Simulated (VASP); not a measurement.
# Ac (Fm-3m) in VASP: notebook, part 2 of 2

VASP 6.6.1. Earlier steps stand in the parts before.

**3. Single point, LDA+U (37.45 Å³/atom)**

This run uses another cell than the first one, of 37.45 Å³/atom.

The input, INCAR:

```
SYSTEM = Ac
  PREC = Accurate
  ENCUT = 500
  EDIFF = 1E-6
  ISMEAR = 1
  SIGMA = 0.1
  LREAL = .False.
  LASPH = .True.
  NELM = 200
  ALGO = Normal
  ISIF = 2
  LWAVE = .False.
  LCHARG = .False.
  LMAXMIX = 6
  LDAU = .True.
  LDAUTYPE = 2
  LDAUL = 3
  LDAUU = 5
  LDAUJ = 0
  LDAUPRINT = 1
  NBANDS = 12
  GGA_COMPAT = .False.
```

The input, KPOINTS:

```
Automatic mesh
0
Gamma
  9 9 9
  0 0 0
```

The input, POSCAR:

```
Ac
1.0
    0.0000000000      2.6555000000      2.6555000000
    2.6555000000      0.0000000000      2.6555000000
    2.6555000000      2.6555000000      0.0000000000
Ac
1
Direct
    0.0000000000      0.0000000000      0.0000000000
```

Potentials or basis: VASP PAW LDA potentials, release 64 (Ac).

On the command line:

```bash
$ cat potpaw_LDA.64/Ac/POTCAR > POTCAR
$ mpirun -np 1 vasp_std > vasp.out
```

OUTCAR:

```text
SYSTEM = Ac
   PREC = Accurate
   ENCUT = 500
   EDIFF = 1E-6
   ISMEAR = 1
   LREAL = .False.
   LASPH = .True.
   NELM = 200
   ISIF = 2

 ion  position               nearest neighbor table
   1  0.000  0.000  0.000-

  LATTYP: Found a face centered cubic cell.
 ALAT       =     5.3110000000

  Lattice vectors:

 A1 = (   0.0000000000,   2.6555000000,   2.6555000000)
 A2 = (   2.6555000000,   0.0000000000,   2.6555000000)
 A3 = (   2.6555000000,   2.6555000000,   0.0000000000)
[... 582 lines left out ...]
     11      15.1584      0.00000
     12      15.3997      0.00000

 [... further k-points ...]

------------------------ aborting loop because EDIFF is reached ----------------------------------------

  FORCE on cell =-STRESS in cart. coord.  units (eV):
  Direction    XX          YY          ZZ          XY          YZ          ZX
  --------------------------------------------------------------------------------------
  -------------------------------------------------------------------------------------
  Total        0.9973510      0.9973510      0.9973510      0.0000000      0.0000000     -0.0000000
  in kB       42.6667627     42.6667627     42.6667627      0.0000000      0.0000000     -0.0000000
  external PRESSURE =      42.6667627 kB  Pullay stress =       0.0000000 kB

 VOLUME and BASIS-vectors are now :
 -----------------------------------------------------------------------------
  energy-cutoff  :      500.00
  volume of cell :       37.45
      direct lattice vectors                 reciprocal lattice vectors
     0.000000000  2.655500000  2.655500000    -0.188288458  0.188288458  0.188288458
     2.655500000  0.000000000  2.655500000     0.188288458 -0.188288458  0.188288458
     2.655500000  2.655500000  0.000000000     0.188288458  0.188288458 -0.188288458

 POSITION                                       TOTAL-FORCE (eV/Angst)
 -----------------------------------------------------------------------------------
      0.00000      0.00000      0.00000         0.000000      0.000000      0.000000
 -----------------------------------------------------------------------------------
    total drift:                                0.000000      0.000000      0.000000

  FREE ENERGIE OF THE ION-ELECTRON SYSTEM (eV)
  ---------------------------------------------------
  free  energy   TOTEN  =        -4.5153032901 eV

  energy  without entropy=       -4.5142914111  energy(sigma->0) =       -4.51496600
```

stdout:

```text
POSCAR found type information on POSCAR Ac
 POSCAR found :  1 types and       1 ions
 scaLAPACK will be used
 LDA part: xc-table for (Slater(with rela. corr.)+CA(PZ))
 , standard interpolation
 POSCAR, INCAR and KPOINTS ok, starting setup
 FFT: planning ... GRIDC
 FFT: planning ... GRID_SOFT
 FFT: planning ... GRID
 WAVECAR not read
 entering main loop
```

Run time: 10 s. Hardware: 1 thread of Intel Xeon Platinum 8375C at 2.90GHz (Ice Lake), shared host; peak memory 0.16 GiB.

Results:

```yaml
Free_energy: -4.5153 eV
Pressure: 4.3 GPa
Band_gap_on_the_k_mesh: zero (an odd number of electrons rules out a gap without spin polarisation)
```

Eigenvalues of the final occupation matrices:
```
    site  spin  trace                         eigenvalues
site 1 f     1   0.02  0.00 0.00 0.00 0.00 0.00 0.00 0.00
site 1 f     2   0.02  0.00 0.00 0.00 0.00 0.00 0.00 0.00
```

Caveat: the cell stands under pressure; spin-orbit coupling is left out, which moves the levels of the heavy elements; U without spin polarisation on a metal has little footing; the U is typed as a test and isn't derived for this compound.

**4. Single point, LDA+U (38.95 Å³/atom)**

This run uses another cell than the first one, of 38.95 Å³/atom.

The input, INCAR:

```
ALGO = Normal
EDIFF = 1E-6
ENCUT = 500
GGA_COMPAT = False
ISIF = 2
ISMEAR = 1
LASPH = True
LCHARG = False
LDAU = True
LDAUJ = 0
LDAUL = 3
LDAUPRINT = 1
LDAUTYPE = 2
LDAUU = 5
LMAXMIX = 6
LREAL = False
LWAVE = False
NBANDS = 12
NELM = 200
PREC = Accurate
SIGMA = 0.1
```

The input, KPOINTS:

```
k-points
0
Gamma
  9 9 9
```

The input, POSCAR:

```
Ac
1.0
    0.0000000000      2.6904447968      2.6904447968
    2.6904447968      0.0000000000      2.6904447968
    2.6904447968      2.6904447968      0.0000000000
Ac
1
Direct
    0.0000000000      0.0000000000      0.0000000000
```

On the command line:

```bash
$ cat potpaw_LDA.64/Ac/POTCAR > POTCAR
$ mpirun -np 1 vasp_std > vasp.out
```

It took 12 s on 1 thread of Intel Xeon Platinum 8375C at 2.90GHz (Ice Lake), shared host; peak memory 0.16 GiB.

The run converged. Its results:

```yaml
Free_energy: -4.5482 eV
Pressure: 2.8 GPa
Band_gap_on_the_k_mesh: zero (an odd number of electrons rules out a gap without spin polarisation)
```

Levels at points of the mesh, in eV from the Fermi level:
| k point | band 3 | band 4 | band 5 | band 6 | band 7 | band 8 |
| --- | --- | --- | --- | --- | --- | --- |
| (0.00, 0.00, 0.00) | -14.28 | -14.28 | -4.30 | 1.57 | 1.57 | 1.57 |

Eigenvalues of the final occupation matrices:
| site | spin | trace | eigenvalues |
| --- | --- | --- | --- |
| site 1 f | 1 | 0.02 | 0.00 0.00 0.00 0.00 0.00 0.00 0.00 |
| site 1 f | 2 | 0.02 | 0.00 0.00 0.00 0.00 0.00 0.00 0.00 |

Caveat: spin-orbit coupling is left out, which moves the levels of the heavy elements; U without spin polarisation on a metal has little footing; the U is typed as a test and isn't derived for this compound.

**5. Single point, LDA+U (39.70 Å³/atom)**

This run uses another cell than the first one, of 39.70 Å³/atom.

The input, INCAR:

```
ALGO     = Normal         # electronic algorithm
EDIFF    = 1E-6           # SCF threshold, eV
ENCUT    = 500            # plane-wave cutoff, eV
GGA      = CA             # functional
GGA_COMPAT= False        
ISIF     = 2              # what is computed and relaxed
ISMEAR   = 1              # smearing method
LASPH    = True           # aspherical terms in the spheres
LCHARG   = True           # write CHGCAR
LDAU     = True           # DFT+U
LDAUJ    = 0            
LDAUL    = 3              # shell
LDAUPRINT= 1            
LDAUTYPE = 2            
LDAUU    = 5              # U, eV
LELF     = True           # ELF
LMAXMIX  = 6              # l up to which the mixer works
LREAL    = False          # projectors in reciprocal space
LVHAR    = True         
LWAVE    = False          # write WAVECAR
NBANDS   = 12             # bands
NELM     = 200            # most SCF steps
PREC     = Accurate       # precision mode
SIGMA    = 0.1            # smearing width, eV
```

KPOINTS is that of step 4.

The input, POSCAR:

```
Ac
1.0
    0.0000000000      2.7075818499      2.7075818499
    2.7075818499      0.0000000000      2.7075818499
    2.7075818499      2.7075818499      0.0000000000
Ac
1
Direct
    0.0000000000      0.0000000000      0.0000000000
```

On the command line:

```bash
$ cat potpaw_LDA.64/Ac/POTCAR > POTCAR
$ mpirun -np 1 vasp_std > vasp.out
```

Run time: 15 s. Hardware: 1 thread of Intel Xeon Platinum 8375C at 2.90GHz (Ice Lake), shared host; peak memory 0.16 GiB.

It converged, with:

* Free energy: -4.5598 eV
* Pressure: 2.2 GPa
* Band gap on the k mesh: zero (an odd number of electrons rules out a gap without spin polarisation)

Levels at points of the mesh, in eV from the Fermi level:
| k point | band 1 | band 2 | band 3 | band 4 | band 5 | band 6 | band 7 | band 8 | band 9 | band 10 |
| --- | --- | --- | --- | --- | --- | --- | --- | --- | --- | --- |
| (0.00, 0.00, 0.00) | -35.40 | -14.34 | -14.34 | -14.34 | -4.30 | 1.56 | 1.56 | 1.56 | 3.74 | 4.49 |

Eigenvalues of the final occupation matrices:
```
    site  spin  trace                         eigenvalues
site 1 f     1   0.01  0.00 0.00 0.00 0.00 0.00 0.00 0.00
site 1 f     2   0.01  0.00 0.00 0.00 0.00 0.00 0.00 0.00
```

Caveat: spin-orbit coupling is left out, which moves the levels of the heavy elements; U without spin polarisation on a metal has little footing; the U is typed as a test and isn't derived for this compound.

**6. Summary**

```tsv
cell	gap on the mesh (eV)	pressure (GPa)
a = 3.730 Å, angles 60.0°, 1 atom	none	5.2
a = 3.755 Å, angles 60.0°, 1 atom	none	4.3
a = 3.805 Å, angles 60.0°, 1 atom	none	2.8
a = 3.829 Å, angles 60.0°, 1 atom	none	2.2
```

Alike in all rows: task single point; level LDA+U; potentials or basis VASP PAW LDA potentials, release 64 (Ac); no spin polarisation; Ac f U = 5.0 eV; k mesh 9 × 9 × 9; cutoff (eV) 500; smearing methfessel-paxton 0.1 eV.

Caveats: spin-orbit coupling is left out, which moves the levels of the heavy elements; U without spin polarisation on a metal has little footing; the U is typed as a test and isn't derived for this compound; the cell stands under pressure (at least some runs).

Absolute energies hang on the potentials; compare differences alone.
